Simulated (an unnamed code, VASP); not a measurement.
# Cross-check of CeIn3 between VASP and the unnamed code, part 2 of 2

Wanted: the spread between two codes on one cell, functional and k mesh. The cell is taken from a series of VASP runs on this material, whose earlier steps may have relaxed, scaled or displaced it; both programs get it as it stands. Other levels of theory on this material are compared in a session of their own.

VASP 6.6.1 and the unnamed code.

So far: Starting point; VASP: single point, r2SCAN.

In doubt: a part-filled 4f shell, where there is one, can sit in one of many states, so energies may not be the lowest and differences between runs may mislead; derivatives with an open 4f shell can jump between states, which bears on forces and vibrations.

## Step 3: unnamed code: single point, r2SCAN

Level of this step: the unnamed code beside VASP: Kohn-Sham DFT, plane waves, r2SCAN (unnamed code).

The unnamed code runs on its default PAW (the set named soft_2) files.

The same cell, functional, mesh and smearing now go to the unnamed code, which takes its cutoff from its data sets.

The input, input.yaml:

```yaml
crystal:
  lattice:
    - [4.69074, 0.0, 0.0]
    - [0.0, 4.69074, 0.0]
    - [0.0, 0.0, 9.38148]
  atoms:
    - { symbol: Ce, position: [0.0, 0.0, 0.0], spin: 1.0 }
    - { symbol: Ce, position: [0.0, 0.0, 0.5], spin: -1.0 }
    - { symbol: In, position: [0.5, 0.5, 0.0] }
    - { symbol: In, position: [0.5, 0.5, 0.5] }
    - { symbol: In, position: [0.5, 0.0, 0.25] }
    - { symbol: In, position: [0.5, 0.0, 0.75] }
    - { symbol: In, position: [0.0, 0.5, 0.25] }
    - { symbol: In, position: [0.0, 0.5, 0.75] }
hamiltonian:
  xc: r2scan
  pseudopotentials: { kind: paw }
magnetization:
  spin_polarized: true
kpoints:
  mp_grid: { grid: [8, 8, 4] }
scf:
  occupations: { method: methfessel_paxton, width: 0.15 }
  n_extra_bands: 9
output:
  forces: true
  stress: true
  eigenvalues: true
  write_density: true
  write_potential: true
  elf: true
  volumetric_format: npy
```

Run with:

```sh
$ dft run input.yaml --threads 4 --pin off --max-ram 9216MiB --backend cpu --events-out ev --progress --plain --runs-dir out
```

Numbers of over 12 decimals in the logs are rounded to 6 here.

What it wrote:

```text
scf.n_extra_bands = 9 over 51 filled bands (N_el = 102.0): the run solves 60 bands
Engine: dft, aarch64-unknown-linux-gnu
Pseudopotentials: kind: paw
Pseudopotential: Ce, paw, valence charge 12, recommended cutoff 500 eV (meta_gga), Ce.paw
Pseudopotential: In, paw, valence charge 13, recommended cutoff 500 eV (meta_gga), In.paw
Functional definition: r2SCAN
  parameter k0 = 0.174
  parameter k1 = 0.065
  parameter a1 = 4.9479
  exchange = r2scan_x(k0 = k0, k1 = k1, a1 = a1)
  correlation = r2scan_c
Crystal: 8 atoms, lattice volume = 206.421 Å³
Basis set: ecut = 500 eV, 5195 PW (Γ), exchange–correlation on 144×144×288 points (64 copies of the dense FFT grid, shifted against one another)
Bands: 60, of which v1, the nominal top of the filled ones, is band 51 counted from 1 (50 counted from 0)
Symmetry: 16 space group operations
Space group: P4/mmm (ITA 123), of the structure as read, at distance tolerance 5.9e-5 Å
Magnetic group: BNS 123.348 (UNI 1008), of the structure as read, at distance tolerance 5.9e-5 Å
k-points: 45 of 256
Non-local potential: Ce, projectors of the file, l = 0: 3, l = 1: 2, l = 2: 2, l = 3: 3
Non-local potential: In, projectors of the file, l = 0: 2, l = 1: 2, l = 2: 2, l = 3: 2
PAW form: soft (Blöchl's): semilocal exchange-correlation on the pseudo side does not see the compensation charge
PAW frozen core: Ce, regenerated for the run's functional (the file was generated under x = pbe(κ = 0.804, μ = 0.219515), c = pbe(β = 0.066725))
PAW frozen core: In, regenerated for the run's functional (the file was generated under x = pbe(κ = 0.804, μ = 0.219515), c = pbe(β = 0.066725))
PAW one-centre angular grid: Ce, 2702 points (default); XC on 160 Gauss nodes
PAW one-centre angular grid: In, 590 points (default); XC on 289 of its mesh's 2783 points in the sphere
Initial density: superposition of atomic densities (chi_scale 0.1, normalization cell, long waves kept (reshape's long-wave potential 0.00 eV rms))
Starting moments: Σ|m| = 2 μB on 2 of 8 sites
Starting magnetic order: antiferromagnet; a translation exchanges its spin sublattices: spin-degenerate at every k-point
Initial wavefunctions: pseudopotential atomic-orbital guess
Functional: x = r2scan, c = r2scan; τ floored in thin density (d = 2e-4 eV/Å³)
SCF iter   1: F=—  HF=-46852.636960 eV  |F-HF|=—  |Δ(HF+E_count)|=         —  Δρ=5.49e-2 (↑5.49e-2 ↓5.49e-2)  dr2=1.25e1  dr2_τ=2.59e-2  dr2_m=5.07e-1  M=0.000 μB ∫|m|=1.338 μB  β_m=0.30  ethr=3.10e-3  ⟨swp⟩=7.3  Hψ=11899  notcnv=0
Mixer restart at iter 1: flushing history
preconditioner: auto → Kerker (q_TF=auto, 2.426 Å⁻¹)  [metal: Δε(μ)=0.022 eV  Ē_g=13.093 eV  σ=0.150 eV  W_gap=0.08  n_scr=54 (ndim 8)  ℏωp=25.6 eV  f_vac=0.001  D(μ)=6.47/eV (n_scr^D=46)]
spin=Collinear: Kerker preconditioning applied to the charge; magnetization (m = ρ↑ − ρ↓) channel mixes plain (no charge-response kernel on spin).
SCF iter   2: F=—  HF=-46853.974206 eV  |F-HF|=—  |Δ(HF+E_count)|=    1.34e0  Δρ=3.76e-2 (↑3.76e-2 ↓3.76e-2)  dr2=5.41e0  dr2_τ=5.42e-2  dr2_m=2.84e-1  M=0.000 μB ∫|m|=1.568 μB  β_m=0.30  ethr=3.10e-3  ⟨swp⟩=5.2  Hψ=6434  notcnv=0  defer=78  κ⁻¹=1.0e0(r=1)
SCF iter   3: F=—  HF=-46853.236582 eV  |F-HF|=—  |Δ(HF+E_count)|=   7.38e-1  Δρ=3.55e-2 (↑3.55e-2 ↓3.55e-2)  dr2=8.85e-1  dr2_τ=2.10e-2  dr2_m=2.22e0  M=0.000 μB ∫|m|=0.764 μB  β_m=0.30  ethr=3.10e-3  ⟨swp⟩=9.9  Hψ=11346  notcnv=1  defer=23  κ⁻¹=8.1e-2(r=2)
SCF iter   4: F=—  HF=-46853.304014 eV  |F-HF|=—  |Δ(HF+E_count)|=   6.74e-2  Δρ=3.34e-2 (↑3.34e-2 ↓3.34e-2)  dr2=8.08e-1  dr2_τ=3.16e-2  dr2_m=1.97e0  M=0.000 μB ∫|m|=0.843 μB  β_m=0.30  ethr=8.68e-4  ⟨swp⟩=4.3  Hψ=3901  notcnv=0  defer=14  κ⁻¹=7.3e-4(r=3)
SCF iter   5: F=—  HF=-46854.385230 eV  |F-HF|=—  |Δ(HF+E_count)|=    1.08e0  Δρ=1.67e-2 (↑1.67e-2 ↓1.67e-2)  dr2=3.01e-1  dr2_τ=6.62e-3  dr2_m=4.36e-1  M=0.000 μB ∫|m|=1.322 μB  β_m=0.30  ethr=7.93e-4  ⟨swp⟩=13.1  Hψ=14317  notcnv=0  defer=75  κ⁻¹=4.7e-4(r=4)
SCF iter   6: F=—  HF=-46854.377547 eV  |F-HF|=—  |Δ(HF+E_count)|=   7.68e-3  Δρ=5.20e-3 (↑5.20e-3 ↓5.20e-3)  dr2=1.77e-1  dr2_τ=2.44e-3  dr2_m=8.68e-3  M=0.000 μB ∫|m|=1.079 μB  β_m=0.30  ethr=2.95e-4  ⟨swp⟩=8.9  Hψ=9829  notcnv=0  defer=28  κ⁻¹=4.6e-4(r=5)
SCF iter   7: F=—  HF=-46854.997575 eV  |F-HF|=—  |Δ(HF+E_count)|=         —  Δρ=8.56e-3 (↑8.56e-3 ↓8.56e-3)  dr2=1.89e-1  dr2_τ=1.75e-3  dr2_m=7.46e-2  M=0.000 μB ∫|m|=1.703 μB  β_m=1.00  ethr=1.73e-4  ⟨swp⟩=6.6  Hψ=7734  notcnv=0  defer=12  κ⁻¹=4.6e-4(r=5)
SCF iter   8: F=—  HF=-46854.758164 eV  |F-HF|=—  |Δ(HF+E_count)|=   2.39e-1  Δρ=3.16e-3 (↑3.16e-3 ↓3.16e-3)  dr2=4.87e-2  dr2_τ=1.38e-4  dr2_m=1.18e-2  M=0.000 μB ∫|m|=1.956 μB  β_m=0.30  ethr=4.90e-5  ⟨swp⟩=7.2  Hψ=8285  notcnv=0  defer=36  κ⁻¹=4.6e-4(r=5)
SCF iter   9: F=—  HF=-46854.789277 eV  |F-HF|=—  |Δ(HF+E_count)|=   3.11e-2  Δρ=1.86e-3 (↑1.86e-3 ↓1.86e-3)  dr2=2.05e-2  dr2_τ=1.55e-4  dr2_m=2.06e-3  M=0.000 μB ∫|m|=2.071 μB  β_m=0.30  ethr=4.77e-5  ⟨swp⟩=5.1  Hψ=6266  notcnv=0  defer=54  κ⁻¹=1.8e-5(r=6)
[...]
SCF iter  16: F=—  HF=-46854.811796 eV  |F-HF|=—  |Δ(HF+E_count)|=         —  Δρ=2.46e-4 (↑2.46e-4 ↓2.46e-4)  dr2=1.70e-4  dr2_τ=7.44e-7  dr2_m=8.50e-5  M=0.000 μB ∫|m|=2.173 μB  β_m=0.30  ethr=8.46e-7  ⟨swp⟩=13.9  Hψ=8392  notcnv=1
SCF iter  17: F=—  HF=-46854.811874 eV  |F-HF|=—  |Δ(HF+E_count)|=   7.78e-5  Δρ=1.79e-4 (↑1.79e-4 ↓1.79e-4)  dr2=6.37e-5  dr2_τ=3.18e-6  dr2_m=4.84e-5  M=0.000 μB ∫|m|=2.172 μB  β_m=0.30  ethr=1.66e-7  ⟨swp⟩=2.0  Hψ=5375  notcnv=0  defer=3  κ⁻¹=1.0e0(r=1)
SCF iter  18: F=—  HF=-46854.811935 eV  |F-HF|=—  |Δ(HF+E_count)|=   6.11e-5  Δρ=6.87e-5 (↑6.87e-5 ↓6.87e-5)  dr2=7.25e-6  dr2_τ=2.98e-7  dr2_m=7.24e-6  M=0.000 μB ∫|m|=2.171 μB  β_m=0.30  ethr=6.24e-8  ⟨swp⟩=2.7  Hψ=5100  notcnv=0  defer=2  κ⁻¹=3.9e-2(r=2)
SCF iter  19: F=—  HF=-46854.786406 eV  |F-HF|=—  |Δ(HF+E_count)|=         —  Δρ=6.59e-4 (↑6.59e-4 ↓6.59e-4)  dr2=1.80e-3  dr2_τ=2.22e-6  dr2_m=4.54e-4  M=0.000 μB ∫|m|=2.202 μB  β_m=0.30  ethr=7.11e-9  ⟨swp⟩=2.0  Hψ=4995  notcnv=0  defer=2
Mixer restart at iter 19: flushing history
iteration 19: the input's own smearing fills from here on; a Gaussian of 0.15 eV has filled iterations ahead of it
SCF iter  20: F=—  HF=-46854.786309 eV  |F-HF|=—  |Δ(HF+E_count)|=   9.69e-5  S|Δr|=    0.00e0  Δρ=2.07e-4 (↑2.07e-4 ↓2.07e-4)  dr2=7.87e-5  dr2_τ=2.53e-5  dr2_m=5.37e-5  M=0.000 μB ∫|m|=2.194 μB  β_m=0.30  ethr=7.11e-9  ⟨swp⟩=3.8  Hψ=7336  notcnv=0  defer=5  κ⁻¹=1.0e0(r=1)
SCF iter  21: F=—  HF=-46854.786380 eV  |F-HF|=—  |Δ(HF+E_count)|=   7.01e-5  S|Δr|=    0.00e0  Δρ=1.28e-4 (↑1.28e-4 ↓1.28e-4)  dr2=2.38e-5  dr2_τ=3.44e-7  dr2_m=2.08e-5  M=0.000 μB ∫|m|=2.195 μB  β_m=0.30  ethr=7.11e-9  ⟨swp⟩=2.5  Hψ=5035  notcnv=0  defer=5  κ⁻¹=2.0e-2(r=2)
SCF iter  22: F=—  HF=-46854.786418 eV  |F-HF|=—  |Δ(HF+E_count)|=   3.81e-5  S|Δr|=    0.00e0  Δρ=7.67e-5 (↑7.67e-5 ↓7.67e-5)  dr2=8.66e-6  dr2_τ=1.08e-7  dr2_m=7.43e-6  M=0.000 μB ∫|m|=2.196 μB  β_m=0.30  ethr=7.11e-9  ⟨swp⟩=2.1  Hψ=5010  notcnv=0  defer=6  κ⁻¹=1.4e-3(r=3)
SCF iter  23: F=—  HF=-46854.786442 eV  |F-HF|=—  |Δ(HF+E_count)|=   2.39e-5  S|Δr|=    0.00e0  Δρ=1.79e-5 (↑1.79e-5 ↓1.79e-5)  dr2=8.44e-7  dr2_τ=9.25e-9  dr2_m=3.08e-7  M=0.000 μB ∫|m|=2.198 μB  β_m=0.30  ethr=7.11e-9  ⟨swp⟩=3.0  Hψ=5449  notcnv=0  defer=7  κ⁻¹=1.0e-5(r=4)
SCF iter  24: F=-46854.786443 eV  HF=-46854.786443 eV  |F-HF|=6.55e-8  |Δ(HF+E_count)|=   1.58e-6  S|Δr|=    0.00e0  Δρ=3.51e-6 (↑3.51e-6 ↓3.51e-6)  dr2=8.42e-8  dr2_τ=9.73e-10  dr2_m=4.73e-9  M=0.000 μB ∫|m|=2.199 μB  ethr=9.80e-11  ⟨swp⟩=15.1  Hψ=25231  notcnv=0
SCF 1 converged in 24 iterations: F = -46854.786443 eV  dr2 = 8.42e-8
  greatest PAW one-centre occupation: 0.981 electrons in one spin orbital (limit 2), on the In atom at site 3 (counted from 0), in its partial waves of l = 2
this state was not tested for a lower state beside it, because cold or Methfessel-Paxton smearing, or corrected tetrahedra, fill the levels in a way that the test cannot read (fill_not_monotonic; see scf.lower_state_search)
SCF converged after 24 iterations
Magnetization: 0.0000 μB (51.0000 up, 51.0000 down)
Absolute magnetization: 2.1745 μB (∫|ρ↑−ρ↓|, with the PAW one-centre terms)
Spin contamination: 1.0046 ħ² per cell (⟨S²⟩ above its minimum at these occupations)
Per-site moments (μB) at R_I (Å): [(-0.963383, 1.368202), (0.963383, 1.368202), (-0.00753548, 1.368202), (0.00753548, 1.368202), (3.7251930088071087e-17, 1.368202), (-3.272403243967366e-17, 1.368202), (3.411725900526323e-17, 1.368202), (-2.95893613568658e-17, 1.368202)]
Free energy (F): -46854.786443 eV
Harris-Foulkes:  -46854.786443 eV  (|F-HF|=6.55e-8)
Internal energy: -46854.792098 eV  (E = F + TS)
E sigma→0 (E₀):  -46854.787857 eV
Entropy (-TS):   0.005654 eV (0.707 meV/atom)
Fermi energy:    11.972823 eV
Step filling:    the computed levels leave a gap of 0.0034 eV = 0.0 smearing widths at the electron count; against every level under it full and every level over it empty, smearing changes F+E_penalty+E_count by +1.926 meV and its σ→0 estimate by +0.513 meV
--- Per-component energies (eV) ---
  E_band       = -118.866439
  E_kinetic    = 2194.295999
  E_local      = -7020.495879  (includes V_loc(G=0)·N_el)
  E_nonlocal   = 2118.644128
  E_hartree    = 2742.499105
  E_xc         = -1646.946501
  E_vxc        = -1200.596474  (∫ρ·V_xc dr)
  E_paw        = -36091.533331  (= ΣΔE_a)
  E_vpaw       = -1770.869204  (= ΣTr[D̂ρ^β])
  E_aug_tail   = 0.000047  (compensation charges beyond the density's cutoff)
  E_vtau       = 75.160995  (kinetic-family band-sum trace: ∫τ·v_τ [+ j·A + Jᵃ·Aᵃ] dr)
  E_ewald      = -9157.213693
  E_core_change = 5.958028  (= ΣΔE_core)
  E_smearing   = 0.005654  (= −TS)
  E_closure    = 0.000000  (closes the sum)
  Σ components = -46854.786443   (vs F -46854.786443, Δ=0.00e0)
--- Forces (eV/Å), atoms counted from 1 ---
  atom   1  Ce     0.00000000     0.00000000     0.00000000
  atom   2  Ce    -0.00000000     0.00000000     0.00000000
  atom   3  In     0.00000000     0.00000000     0.00000000
  atom   4  In     0.00000000     0.00000000     0.00000000
  atom   5  In     0.00000000     0.00000000    -0.00000000
  atom   6  In     0.00000000    -0.00000000     0.00000000
  atom   7  In     0.00000000     0.00000000    -0.00000000
  atom   8  In     0.00000000     0.00000000     0.00000000
  max |Σ_I F_I| component: 1.31e-28 eV/Å
--- Stress (GPa, compression-positive) ---
        0.841932       0.000000       0.000000
        0.000000       0.841932       0.000000
        0.000000       0.000000       0.385613
  P = ⅓ Tr σ = 0.6898 GPa (6.898 kbar)
--- Band table (eV; the first three rows and the last of 90) ---
  k-point 0 ↑: bands = [... 47 lower, 10.6572, 10.6572, 10.8289, 11.8939, 12.3729, 12.3729, 12.7047, 13.0411, ... 5 higher]
  k-point 1 ↑: bands = [... 47 lower, 10.6430, 11.1242, 11.2448, 12.0566, 12.3532, 12.3532, 12.5800, 12.9974, ... 5 higher]
  k-point 2 ↑: bands = [... 47 lower, 10.5932, 11.4523, 11.8872, 11.9763, 12.3322, 12.3322, 12.5200, 12.9476, ... 5 higher]
  k-point 44 ↓: bands = [... 47 lower, 10.2486, 10.7909, 10.7909, 10.8199, 10.8199, 11.7423, 12.6106, 12.6106, ... 5 higher]
```

It took 2.3 min on 4 threads of Arm Neoverse N1, shared host; peak memory 2 GiB; 9.1 min of CPU time.

The run ends at a pressure of 0.69 GPa.

## Step 4: Differences

Known differences besides the potentials themselves: VASP keeps PBE cores, the unnamed code makes them for the functional; the cutoff is 500 eV in the unnamed code and 400 eV in VASP; site moments are counted in spheres of each program's own size. Total energies have different zeros and are not compared.

The two programs side by side:

```csv
quantity,unnamed code,VASP,difference
pressure (GPa),0.69,-0.15,+0.84
moment on Ce1 (μB),0.96,0.89,+0.08
moment on Ce2 (μB),-0.96,-0.89,-0.08
```

VASP's last cycles still show a density residual of 4e-03, so its state may not be settled. Without spin-orbit coupling the overall direction of the spins is arbitrary; the signs of the unnamed code's moments are turned here to match VASP's.

## Step 5: Summary of results

```yaml
difference_in_moment_on_ce1_single_point_r2scan: 0.076 μB
difference_in_pressure_single_point_r2scan: 0.84 GPa
```

What this shows: The difference in pressure is 0.84 GPa (single point, r2SCAN), within the 1 GPa picked in this series as the mark of a large difference. 3 further runs of this series are not shown here. Such differences can come from data sets, numerical settings and the points named under the comparisons, not from the functional's error against experiment.

[Lines on the potential files, build, host, timing and source positions are cut from VASP's logs without a mark.]

[Logs are printed without paths, hosts, clocks, repeated set-up lines and the standing remarks that a program may print on its own settings, such as how far it seeks lower states.]

[Hosts, paths, dates, database ids (printed as entryN), source tags and the programs' standing remarks are cut or masked in the printed files.]
